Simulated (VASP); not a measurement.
# Li3GaF6 (Fm-3m) in VASP: single point with PBEsol

Aim: the single point of Li3GaF6 with PBEsol.

Program: VASP 6.6.1. These are calculated values, not measurements. Logs are shortened: lines on timing, memory, paths and dates and some standing lists are left out, and cuts for length are marked.

### 1 The cell of the first run

The structure is cubic, space group Fm-3m (No. 225). Conventional cell: a = 7.703 Å, b = 7.703 Å, c = 7.703 Å, α = 90.00°, β = 90.00°, γ = 90.00°. Within 3.6 Å of Li (site symmetry -43m) lie 12 F at 2.72 Å and 4 Li at 3.34 Å and 4 Ga at 3.34 Å. Within 2.6 Å of Li (site symmetry m-3m) lie 6 F at 1.96 Å. Within 2.5 Å of Ga (site symmetry m-3m) lie 6 F at 1.90 Å. Within 2.5 Å of F (site symmetry 4mm) lie 1 Ga at 1.90 Å and 1 Li at 1.96 Å.

### 2 Single point, PBEsol

Input file INCAR:

```
PREC = Accurate
ENCUT = 520
EDIFF = 1E-6
ISMEAR = 0
SIGMA = 0.01
LREAL = False
LASPH = True
NELM = 80
ALGO = Normal
ISIF = 2
LWAVE = False
LCHARG = True
GGA = PS
LELF = True
LVHAR = True
NBANDS = 43
```

Input file KPOINTS:

```
regular mesh
0
Gamma
  4 4 4
```

Input file POSCAR:

```
Li3GaF6
1.0
    0.0000000000      3.8513400000      3.8513400000
    3.8513400000      0.0000000000      3.8513400000
    3.8513400000      3.8513400000      0.0000000000
Li Ga F
3 1 6
Direct
    0.2500000000      0.2500000000      0.2500000000
    0.7500000000      0.7500000000      0.7500000000
    0.5000000000      0.5000000000      0.5000000000
    0.0000000000      0.0000000000      0.0000000000
    0.2461240000      0.2461240000      0.7538760000
    0.2461240000      0.7538760000      0.7538760000
    0.7538760000      0.7538760000      0.2461240000
    0.2461240000      0.7538760000      0.2461240000
    0.7538760000      0.2461240000      0.7538760000
    0.7538760000      0.2461240000      0.2461240000
```

Potentials or basis: VASP PAW PBE potentials, release 64 (Li_sv, Ga_d, F).

On the command line:

```sh
$ cat potpaw_PBE.64/Li_sv/POTCAR potpaw_PBE.64/Ga_d/POTCAR potpaw_PBE.64/F/POTCAR > POTCAR
$ mpirun -np 1 vasp_std > vasp.out
```

OUTCAR:

```text
PREC = Accurate
   ENCUT = 520
   EDIFF = 1E-6
   ISMEAR = 0
   LREAL = False
   LASPH = True
   NELM = 80
   ISIF = 2
   GGA = PS

 ion  position               nearest neighbor table
   1  0.250  0.250  0.250-
   2  0.750  0.750  0.750-
   3  0.500  0.500  0.500-   5 1.96   6 1.96   7 1.96   8 1.96   9 1.96  10 1.96
   4  0.000  0.000  0.000-   5 1.90   6 1.90   7 1.90   8 1.90   9 1.90  10 1.90
   5  0.246  0.246  0.754-   4 1.90   3 1.96
   6  0.246  0.754  0.754-   4 1.90   3 1.96
   7  0.754  0.754  0.246-   4 1.90   3 1.96
   8  0.246  0.754  0.246-   4 1.90   3 1.96
   9  0.754  0.246  0.754-   4 1.90   3 1.96
  10  0.754  0.246  0.246-   4 1.90   3 1.96

  LATTYP: Found a face centered cubic cell.
 ALAT       =     7.7026800000

  Lattice vectors:

 A1 = (   0.0000000000,   3.8513400000,   3.8513400000)
 A2 = (   3.8513400000,   0.0000000000,   3.8513400000)
 A3 = (   3.8513400000,   3.8513400000,   0.0000000000)

Analysis of symmetry for initial positions (statically):
=====================================================================
 Subroutine PRICEL returns:
 Original cell was already a primitive cell.

 Routine SETGRP: Setting up the symmetry group for a
 face centered cubic supercell.

 Subroutine GETGRP returns: Found 48 space group operations
 (whereof 48 operations were pure point group operations)
 out of a pool of 48 trial point group operations.

The static configuration has the point symmetry O_h .

Analysis of symmetry for dynamics (positions and initial velocities):
=====================================================================
 Subroutine PRICEL returns:
 Original cell was already a primitive cell.

 Routine SETGRP: Setting up the symmetry group for a
 face centered cubic supercell.

 Subroutine GETGRP returns: Found 48 space group operations
 (whereof 48 operations were pure point group operations)
 out of a pool of 48 trial point group operations.

The dynamic configuration has the point symmetry O_h .

 Subroutine INISYM returns: Found 48 space group operations
 (whereof 48 operations are pure point group operations),
 and found     1 'primitive' translations

----------------------------------------------------------------------------------------

                                     Primitive cell

  volume of cell :     114.2525

  direct lattice vectors                    reciprocal lattice vectors
     0.000000000  3.851340000  3.851340000    -0.129824944  0.129824944  0.129824944
     3.851340000  0.000000000  3.851340000     0.129824944 -0.129824944  0.129824944
     3.851340000  3.851340000  0.000000000     0.129824944  0.129824944 -0.129824944

  length of vectors
     5.446617261  5.446617261  5.446617261     0.224863399  0.224863399  0.224863399

  position of ions in fractional coordinates (direct lattice)
     0.250000000  0.250000000  0.250000000
     0.750000000  0.750000000  0.750000000
     0.500000000  0.500000000  0.500000000
     0.000000000  0.000000000  0.000000000
     0.246124000  0.246124000  0.753876000
     0.246124000  0.753876000  0.753876000
     0.753876000  0.753876000  0.246124000
     0.246124000  0.753876000  0.246124000
     0.753876000  0.246124000  0.753876000
     0.753876000  0.246124000  0.246124000

  ion indices of the primitive-cell ions
   primitive index   ion index
                 1           1
                 2           2
                 3           3
                 4           4
                 5           5
                 6           6
                 7           7
                 8           8
                 9           9
                10          10

----------------------------------------------------------------------------------------

 KPOINTS: regular mesh

Automatic generation of k-mesh.
 Grid dimensions read from file:
 generate k-points for:    4    4    4

 Generating k-lattice:

  Cartesian coordinates                     Fractional coordinates (reciprocal lattice)
    -0.032456236  0.032456236  0.032456236     0.250000000  0.000000000  0.000000000
     0.032456236 -0.032456236  0.032456236     0.000000000  0.250000000  0.000000000
     0.032456236  0.032456236 -0.032456236     0.000000000  0.000000000  0.250000000

  Length of vectors
     0.056215850  0.056215850  0.056215850

  Shift w.r.t. Gamma in fractional coordinates (k-lattice)
     0.000000000  0.000000000  0.000000000

 Subroutine IBZKPT returns following result:
 ===========================================

 Found      8 irreducible k-points:

 Following reciprocal coordinates:
            Coordinates               Weight
  0.000000  0.000000  0.000000      1.000000
  0.250000  0.000000  0.000000      8.000000
  0.500000  0.000000  0.000000      4.000000
  0.250000  0.250000  0.000000      6.000000
  0.500000  0.250000  0.000000     24.000000
 -0.250000  0.250000  0.000000     12.000000
  0.500000  0.500000  0.000000      3.000000
 -0.250000  0.500000  0.250000      6.000000
   k-points           NKPTS =      8   k-points in BZ     NKDIM =      8   number of bands    NBANDS=     43
   number of dos      NEDOS =    301   number of ions     NIONS =     10
   total plane-waves  NPLWV =  74088
   dimension x,y,z NGX =    42 NGY =   42 NGZ =   42
   dimension x,y,z NGXF=    84 NGYF=   84 NGZF=   84
   ions per type =               3   1   6
   NGX,Y,Z   is equivalent  to a cutoff of  12.82, 12.82, 12.82 a.u.
   NGXF,Y,Z  is equivalent  to a cutoff of  25.64, 25.64, 25.64 a.u.
 SYSTEM =  unknown system
   PREC   = accura    normal or accurate (medium, high low for compatibility)
   ISTART =      0    job   : 0-new  1-cont  2-samecut
   ICHARG =      2    charge: 1-file 2-atom 10-const
   ISPIN  =      1    spin polarized calculation?
   LNONCOLLINEAR =      F non collinear calculations
   LSORBIT =      F    spin-orbit coupling
   LASPH  =      T    aspherical Exc in radial PAW
   ENCUT  =  520.0 eV  38.22 Ry    6.18 a.u.  10.13 10.13 10.13*2*pi/ulx,y,z
   NELM   =     80;   NELMIN=  2; NELMDL= -5     # of ELM steps
   EDIFF  = 0.1E-05   stopping-criterion for ELM
   LREAL  =      F    real-space projection
   EDIFFG = 0.1E-04   stopping-criterion for IOM
   NSW    =      0    number of steps for IOM
   IBRION =     -1    ionic relax: 0-MD 1-quasi-New 2-CG
   NFREE  =      0    steps in history (QN), initial steepest desc. (CG)
   ISIF   =      2    stress and relaxation
   ISYM   =      2    0-nonsym 1-usesym 2-fastsym
   POTIM  = 0.5000    time-step for ionic-motion
   TEBEG  =    0.0;   TEEND  =   0.0 temperature during run
   PSTRESS=    0.0 pullay stress
   NELECT =      64.0000    total number of electrons
   NUPDOWN=      -1.0000    fix difference up-down
   EMIN   =  10.00;   EMAX   =-10.00  energy-range for DOS
   EFERMI =   0.00;   METHOD = LEGACY
   ISMEAR =     0;   SIGMA  =   0.01  broadening in eV -4-tet -1-fermi 0-gaus
   EFERMI_NEDOS =   21; number of points for ismear=-14 and -15
   IALGO  =     38    algorithm
   IMIX   =      4    mixing-type and parameters
     AMIX     =   0.40;   BMIX     =  1.00
     AMIX_MAG =   1.60;   BMIX_MAG =  1.00
  volume/ion in A,a.u.               =      11.43        77.10
  Fermi-wavevector in a.u.,A,eV,Ry     =   1.349521  2.550225 24.779023  1.821207
  Thomas-Fermi vector in A             =   2.477101
   LORBIT       =      0    0 simple, 1 ext, 2 COOP (PROOUT), +10 PAW based schemes
   GGA     = PS    functional components
   LHFCALC =     F    Hartree Fock is set to
   AEXX    =    0.0000 exact exchange contribution
   IVDW    =     0    specifies the selected vdW correction
   LEPSILON=     F    determine dielectric tensor
   LRPA    =     F    only Hartree local field effects (RPA)
 non-spin polarized calculation
 Gauss-broadening in eV      SIGMA  =   0.01
  energy-cutoff  :      520.00
  volume of cell :      114.25
 maximum number of plane-waves:      3119
 NGX is ok and might be reduce to    42
   NGX = 21   NGY = 21   NGZ = 21

 number of electron      64.0000016 magnetization

 Free energy of the ion-electron system (eV)
  ---------------------------------------------------
  ext. energy  EPLUGINS =         0.00000000
  ---------------------------------------------------
  free energy    TOTEN  =       -47.68553851 eV

  energy without entropy =      -47.68553851  energy(sigma->0) =      -47.68553851

 E-fermi :  -1.4393     XC(G=0):  -9.2754

 val. band max:       -1.5848607308   @ k =   0.0000   0.0000   0.0000
 cond. band min:       4.0970094127   @ k =   0.0000   0.0000   0.0000
 fundamental gap:      5.6818701435
 Fermi energy:        -1.4392762462

 k-point     1 :       0.0000    0.0000    0.0000
  band No.  band energies     occupation
      1     -44.5572      2.00000
      2     -44.5563      2.00000
      3     -41.5198      2.00000
      4     -22.2172      2.00000
      5     -21.4574      2.00000
      6     -21.4574      2.00000
[... 35 lines left out ...]
     42      11.7560      0.00000
     43      11.7561      0.00000

 k-point     2 :       0.2500    0.0000    0.0000
  band No.  band energies     occupation
      1     -44.5570      2.00000
      2     -44.5564      2.00000
      3     -41.5197      2.00000
      4     -22.1436      2.00000
      5     -21.5438      2.00000
      6     -21.4322      2.00000
[... 35 lines left out ...]
     42      11.6583      0.00000
     43      11.6583      0.00000

 k-point     3 :       0.5000    0.0000    0.0000
  band No.  band energies     occupation
      1     -44.5567      2.00000
      2     -44.5567      2.00000
      3     -41.5197      2.00000
      4     -22.0406      2.00000
      5     -21.6608      2.00000
      6     -21.3825      2.00000
[... 183 lines left out ...]
      6     -21.4896      2.00000
[... 35 lines left out ...]
     42      13.3381      0.00000
     43      13.3401      0.00000

 k-point     8 :      -0.2500    0.5000    0.2500
  band No.  band energies     occupation
      1     -44.5567      2.00000
      2     -44.5567      2.00000
      3     -41.5197      2.00000
      4     -21.9702      2.00000
      5     -21.6024      2.00000
      6     -21.4818      2.00000
[... 35 lines left out ...]
     42      13.0913      0.00000
     43      13.4815      0.00000

------------------------ aborting loop because EDIFF is reached ----------------------------------------

  FORCE on cell =-STRESS in cart. coord.  units (eV):
  Direction    XX          YY          ZZ          XY          YZ          ZX
  --------------------------------------------------------------------------------------
  -------------------------------------------------------------------------------------
  Total       -2.0743803     -2.0743803     -2.0743803      0.0000000     -0.0000000      0.0000000
  in kB      -29.0893083    -29.0893083    -29.0893083      0.0000000     -0.0000000      0.0000000
  external PRESSURE =     -29.0893083 kB  Pullay stress =       0.0000000 kB

 VOLUME and BASIS-vectors are now :
 -----------------------------------------------------------------------------
  energy-cutoff  :      520.00
  volume of cell :      114.25
      direct lattice vectors                 reciprocal lattice vectors
     0.000000000  3.851340000  3.851340000    -0.129824944  0.129824944  0.129824944
     3.851340000  0.000000000  3.851340000     0.129824944 -0.129824944  0.129824944
     3.851340000  3.851340000  0.000000000     0.129824944  0.129824944 -0.129824944

 POSITION                                       TOTAL-FORCE (eV/Angst)
 -----------------------------------------------------------------------------------
      1.92567      1.92567      1.92567         0.000000     -0.000000      0.000000
      5.77701      5.77701      5.77701        -0.000000     -0.000000     -0.000000
      3.85134      3.85134      3.85134         0.000000      0.000000      0.000000
      0.00000      0.00000      0.00000         0.000000      0.000000      0.000000
      3.85134      3.85134      1.89581         0.000000      0.000000     -0.129856
      5.80687      3.85134      3.85134         0.129856      0.000000      0.000000
      3.85134      3.85134      5.80687         0.000000      0.000000      0.129856
      3.85134      1.89581      3.85134         0.000000     -0.129856      0.000000
      3.85134      5.80687      3.85134         0.000000      0.129856      0.000000
      1.89581      3.85134      3.85134        -0.129856      0.000000      0.000000
 -----------------------------------------------------------------------------------
    total drift:                               -0.000000     -0.000000      0.000000

  FREE ENERGIE OF THE ION-ELECTRON SYSTEM (eV)
  ---------------------------------------------------
  free  energy   TOTEN  =       -47.6855385147 eV

  energy  without entropy=      -47.6855385147  energy(sigma->0) =      -47.68553851
```

Wall time 58 s (1 thread of Intel Xeon Platinum 8488C (Sapphire Rapids), shared host); peak memory 0.26 GiB.

Results:

```
Free energy            : -47.6855 eV
Largest force          : 0.130 eV/Å
Band gap on the k mesh : 5.68 eV, direct
```

Forces on the atoms (eV/Å):
```
Li   0.000  0.000  0.000
Li   0.000  0.000  0.000
Li   0.000  0.000  0.000
Ga   0.000  0.000  0.000
F    0.000  0.000 -0.130
F    0.130  0.000  0.000
F    0.000  0.000  0.130
F    0.000 -0.130  0.000
F    0.000  0.130  0.000
F   -0.130  0.000  0.000
```

Levels at points of the mesh, in eV from the valence-band top:
| k point | band 29 | band 30 | band 31 | band 32 | band 33 | band 34 | band 35 | band 36 |
| --- | --- | --- | --- | --- | --- | --- | --- | --- |
| (0.00, 0.00, 0.00) | -0.51 | 0.00 | 0.00 | 0.00 | 5.68 | 9.49 | 10.17 | 11.64 |
| (0.50, 0.00, 0.00) | -0.43 | -0.30 | -0.25 | -0.25 | 7.30 | 8.36 | 9.97 | 11.23 |
| (0.50, 0.50, 0.00) | -0.60 | -0.60 | -0.52 | -0.01 | 7.78 | 9.02 | 9.87 | 9.87 |

Caveat: the cutoff is under 1.25 times the usual one of these potentials, so pressure, stress and relaxed cells hold a basis-set (Pulay) error; the PAW data sets were made with another functional, which shifts forces and pressure a little.
